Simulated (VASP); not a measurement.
# Cs2LiYCl6 (Fm-3m) in VASP: single point with r2SCAN

Aim: the single point of Cs2LiYCl6 with r2SCAN.

Program: VASP 6.6.1. These are calculated values, not measurements. Logs are shortened: lines on timing, memory, paths and dates and some standing lists are left out, and cuts for length are marked.

### Step 1. The cell of the first run

The structure is cubic, space group Fm-3m (No. 225). Conventional cell: a = 10.383 Å, b = 10.383 Å, c = 10.383 Å, α = 90.00°, β = 90.00°, γ = 90.00°. Y (site symmetry m-3m) has 6 Cl at 2.60 Å within 3.4 Å. Within 3.4 Å of Cl (site symmetry 4mm) lie 1 Li at 2.59 Å and 1 Y at 2.60 Å. Li (site symmetry m-3m) has 6 Cl at 2.59 Å within 3.4 Å. Cs (site symmetry -43m) has 12 Cl at 3.67 Å and 4 Y at 4.50 Å and 4 Li at 4.50 Å within 4.8 Å.

### Step 2. Single point, r2SCAN

POSCAR reads:

```
Cs2LiYCl6
1.0
    0.0000000000      5.1913300000      5.1913300000
    5.1913300000      0.0000000000      5.1913300000
    5.1913300000      5.1913300000      0.0000000000
Y Cl Li Cs
1 6 1 2
Direct
    0.0000000000      0.0000000000      0.0000000000
    0.7495400000      0.2504600000      0.2504600000
    0.2504600000      0.7495400000      0.2504600000
    0.2504600000      0.7495400000      0.7495400000
    0.7495400000      0.2504600000      0.7495400000
    0.2504600000      0.2504600000      0.7495400000
    0.7495400000      0.7495400000      0.2504600000
    0.5000000000      0.5000000000      0.5000000000
    0.2500000000      0.2500000000      0.2500000000
    0.7500000000      0.7500000000      0.7500000000
```

INCAR.step1 reads:

```
PREC = Accurate
ENCUT = 520
ISMEAR = -1
SIGMA = 0.1
LREAL = False
LASPH = True
NELM = 100
NBANDS = 48
GGA = PE
ALGO = Normal
EDIFF = 1E-4
LWAVE = True
LCHARG = False
```

INCAR.step2 reads:

```
PREC = Accurate
ENCUT = 520
EDIFF = 1E-6
ISMEAR = -1
SIGMA = 0.1
LREAL = False
LASPH = True
NELM = 100
ALGO = Normal
ISIF = 2
LWAVE = False
LCHARG = True
METAGGA = R2SCAN
LMIXTAU = True
LELF = True
LVHAR = True
NBANDS = 48
ISTART = 1
```

KPOINTS reads:

```
regular mesh
0
Gamma
  5 5 5
```

Potentials or basis: VASP PAW PBE potentials, release 64 (Y_sv, Cl, Li_sv, Cs_sv).

Launch:

```
$ cat potpaw_PBE.64/Y_sv/POTCAR potpaw_PBE.64/Cl/POTCAR potpaw_PBE.64/Li_sv/POTCAR potpaw_PBE.64/Cs_sv/POTCAR > POTCAR
$ cp INCAR.step1 INCAR
$ mpirun -np 1 vasp_std > vasp.out
$ cp INCAR.step2 INCAR
$ mpirun -np 1 vasp_std > vasp.out
```

OUTCAR:

```text
PREC = Accurate
   ENCUT = 520
   EDIFF = 1E-6
   ISMEAR = -1
   LREAL = False
   LASPH = True
   NELM = 100
   ISIF = 2
   METAGGA = R2SCAN
   ISTART = 1

 ion  position               nearest neighbor table
   1  0.000  0.000  0.000-   2 2.60   3 2.60   4 2.60   5 2.60   6 2.60   7 2.60
   2  0.750  0.250  0.250-   8 2.59   1 2.60
   3  0.250  0.750  0.250-   8 2.59   1 2.60
   4  0.250  0.750  0.750-   8 2.59   1 2.60
   5  0.750  0.250  0.750-   8 2.59   1 2.60
   6  0.250  0.250  0.750-   8 2.59   1 2.60
   7  0.750  0.750  0.250-   8 2.59   1 2.60
   8  0.500  0.500  0.500-   2 2.59   3 2.59   4 2.59   5 2.59   6 2.59   7 2.59
   9  0.250  0.250  0.250-
  10  0.750  0.750  0.750-

  LATTYP: Found a face centered cubic cell.
 ALAT       =    10.3826600000

  Lattice vectors:

 A1 = (   0.0000000000,   5.1913300000,   5.1913300000)
 A2 = (   5.1913300000,   0.0000000000,   5.1913300000)
 A3 = (   5.1913300000,   5.1913300000,   0.0000000000)

Analysis of symmetry for initial positions (statically):
=====================================================================
 Subroutine PRICEL returns:
 Original cell was already a primitive cell.

 Routine SETGRP: Setting up the symmetry group for a
 face centered cubic supercell.

 Subroutine GETGRP returns: Found 48 space group operations
 (whereof 48 operations were pure point group operations)
 out of a pool of 48 trial point group operations.

The static configuration has the point symmetry O_h .

Analysis of symmetry for dynamics (positions and initial velocities):
=====================================================================
 Subroutine PRICEL returns:
 Original cell was already a primitive cell.

 Routine SETGRP: Setting up the symmetry group for a
 face centered cubic supercell.

 Subroutine GETGRP returns: Found 48 space group operations
 (whereof 48 operations were pure point group operations)
 out of a pool of 48 trial point group operations.

The dynamic configuration has the point symmetry O_h .

 Subroutine INISYM returns: Found 48 space group operations
 (whereof 48 operations are pure point group operations),
 and found     1 'primitive' translations

[... 99 lines left out ...]
   IBRION =     -1    ionic relax: 0-MD 1-quasi-New 2-CG
   NFREE  =      0    steps in history (QN), initial steepest desc. (CG)
   ISIF   =      2    stress and relaxation
   ISYM   =      2    0-nonsym 1-usesym 2-fastsym
   POTIM  = 0.5000    time-step for ionic-motion
   TEBEG  =    0.0;   TEEND  =   0.0 temperature during run
   PSTRESS=    0.0 pullay stress
   NELECT =      74.0000    total number of electrons
   NUPDOWN=      -1.0000    fix difference up-down
   EMIN   =  10.00;   EMAX   =-10.00  energy-range for DOS
   EFERMI =   0.00;   METHOD = LEGACY
   ISMEAR =    -1;   SIGMA  =   0.10  broadening in eV -4-tet -1-fermi 0-gaus
   EFERMI_NEDOS =   21; number of points for ismear=-14 and -15
   IALGO  =     38    algorithm
   IMIX   =      4    mixing-type and parameters
     AMIX     =   0.40;   BMIX     =  1.00
     AMIX_MAG =   1.60;   BMIX_MAG =  1.00
  volume/ion in A,a.u.               =      27.98       188.83
  Fermi-wavevector in a.u.,A,eV,Ry     =   1.050824  1.985770 15.023984  1.104232
  Thomas-Fermi vector in A             =   2.185843
   LORBIT       =      0    0 simple, 1 ext, 2 COOP (PROOUT), +10 PAW based schemes
   METAGGA = R2SCAN    functional components
   LHFCALC =     F    Hartree Fock is set to
   AEXX    =    0.0000 exact exchange contribution
   IVDW    =     0    specifies the selected vdW correction
   LEPSILON=     F    determine dielectric tensor
   LRPA    =     F    only Hartree local field effects (RPA)
 non-spin polarized calculation
  energy-cutoff  :      520.00
  volume of cell :      279.81
 maximum number of plane-waves:      7631
   NGX = 27   NGY = 27   NGZ = 27

 number of electron      74.0000010 magnetization

 Free energy of the ion-electron system (eV)
  ---------------------------------------------------
  ext. energy  EPLUGINS =         0.00000000
  ---------------------------------------------------
  free energy    TOTEN  =      -133.47792830 eV

  energy without entropy =     -133.47792830  energy(sigma->0) =     -133.47792830

 E-fermi :   1.9281     XC(G=0):  -8.8611

 val. band max:       -0.5199980706   @ k =   0.0000   0.0000   0.0000
 cond. band min:       5.0446519113   @ k =   0.0000   0.0000   0.0000
 fundamental gap:      5.5646499819
 Fermi energy:         1.9280928793

 k-point     1 :       0.0000    0.0000    0.0000
  band No.  band energies     occupation
      1     -45.6624      2.00000
      2     -42.2150      2.00000
      3     -21.6519      2.00000
      4     -21.6519      2.00000
      5     -21.6519      2.00000
      6     -19.7426      2.00000
[... 499 lines left out ...]
     47       8.4176      0.00000
     48       8.4674      0.00000

------------------------ aborting loop because EDIFF is reached ----------------------------------------

  FORCE on cell =-STRESS in cart. coord.  units (eV):
  Direction    XX          YY          ZZ          XY          YZ          ZX
  --------------------------------------------------------------------------------------
  -------------------------------------------------------------------------------------
  Total        1.9484810      1.9484810      1.9484810      0.0000000      0.0000000     -0.0000000
  in kB       11.1568311     11.1568311     11.1568311      0.0000000      0.0000000     -0.0000000
  external PRESSURE =      11.1568311 kB  Pullay stress =       0.0000000 kB

 VOLUME and BASIS-vectors are now :
 -----------------------------------------------------------------------------
  energy-cutoff  :      520.00
  volume of cell :      279.81
      direct lattice vectors                 reciprocal lattice vectors
     0.000000000  5.191330000  5.191330000    -0.096314432  0.096314432  0.096314432
     5.191330000  0.000000000  5.191330000     0.096314432 -0.096314432  0.096314432
     5.191330000  5.191330000  0.000000000     0.096314432  0.096314432 -0.096314432

 POSITION                                       TOTAL-FORCE (eV/Angst)
 -----------------------------------------------------------------------------------
      0.00000      0.00000      0.00000        -0.000000      0.000000      0.000000
      2.60044      5.19133      5.19133         0.254104      0.000000      0.000000
      5.19133      2.60044      5.19133        -0.000000      0.254104      0.000000
      7.78222      5.19133      5.19133        -0.254104      0.000000      0.000000
      5.19133      7.78222      5.19133        -0.000000     -0.254104      0.000000
      5.19133      5.19133      2.60044        -0.000000      0.000000      0.254104
      5.19133      5.19133      7.78222        -0.000000      0.000000     -0.254104
      5.19133      5.19133      5.19133        -0.000000      0.000000      0.000000
      2.59566      2.59566      2.59566        -0.000000     -0.000000      0.000000
      7.78699      7.78699      7.78699         0.000000      0.000000      0.000000
 -----------------------------------------------------------------------------------
    total drift:                               -0.000000     -0.000000      0.000000

  FREE ENERGIE OF THE ION-ELECTRON SYSTEM (eV)
  ---------------------------------------------------
  free  energy   TOTEN  =      -133.4779282980 eV

  energy  without entropy=     -133.4779282979  energy(sigma->0) =     -133.47792830
```

OSZICAR.step1:

```text
N       E                     dE             d eps       ncg     rms          rms(c)
DAV:   1     0.564748280630E+03    0.56475E+03   -0.32822E+04   960   0.138E+03
DAV:   2     0.824959703287E+01   -0.55650E+03   -0.53970E+03  1248   0.280E+02
DAV:   3    -0.423303671487E+02   -0.50580E+02   -0.50421E+02  1304   0.884E+01
DAV:   4    -0.441504192439E+02   -0.18201E+01   -0.18144E+01  1560   0.155E+01
DAV:   5    -0.443228225473E+02   -0.17240E+00   -0.17237E+00  1520   0.248E+00    0.306E+01
DAV:   6    -0.424926244752E+02    0.18302E+01   -0.34540E+00  1072   0.684E+00    0.236E+01
DAV:   7    -0.424832038333E+02    0.94206E-02   -0.29209E+00  1352   0.577E+00    0.812E+00
DAV:   8    -0.424082138765E+02    0.74990E-01   -0.88833E-01  1056   0.341E+00    0.187E+00
DAV:   9    -0.423963085720E+02    0.11905E-01   -0.87174E-02  1136   0.109E+00    0.521E-01
DAV:  10    -0.423968617665E+02   -0.55319E-03   -0.65092E-03  1408   0.272E-01    0.391E-01
DAV:  11    -0.423970819616E+02   -0.22020E-03   -0.17037E-03  1376   0.183E-01    0.226E-01
DAV:  12    -0.423971568803E+02   -0.74919E-04   -0.12742E-04   928   0.475E-02
   1 F= -.42397157E+02 E0= -.42397157E+02  d E =-.149158E-09
```

It took 13 min on 1 thread of Intel Xeon Platinum 8259CL at 2.50GHz (Skylake/Cascade Lake), shared host; peak memory 0.55 GiB.

Results:

```yaml
Free_energy: -133.4779 eV
Largest_force: 0.254 eV/Å
Band_gap_on_the_k_mesh: 5.56 eV
```

Forces on the atoms (eV/Å):
```
Y    0.000  0.000  0.000
Cl   0.254  0.000  0.000
Cl   0.000  0.254  0.000
Cl  -0.254  0.000  0.000
Cl   0.000 -0.254  0.000
Cl   0.000  0.000  0.254
Cl   0.000  0.000 -0.254
Li   0.000  0.000  0.000
Cs   0.000  0.000  0.000
Cs   0.000  0.000  0.000
```

Levels at points of the mesh, in eV from the valence-band top:
```tsv
k point	band 35	band 36	band 37	band 38	band 39	band 40
(0.00, 0.00, 0.00)	0.00	0.00	0.00	5.56	5.56	5.56
```

Caveat: the cutoff is under 1.25 times the usual one of these potentials, so pressure, stress and relaxed cells hold a basis-set (Pulay) error; the PAW data sets were made with another functional, which shifts forces and pressure a little; spin-orbit coupling is left out, which moves the levels of the heavy elements; an odd mesh through Γ misses points on the zone boundary, where band edges can lie.
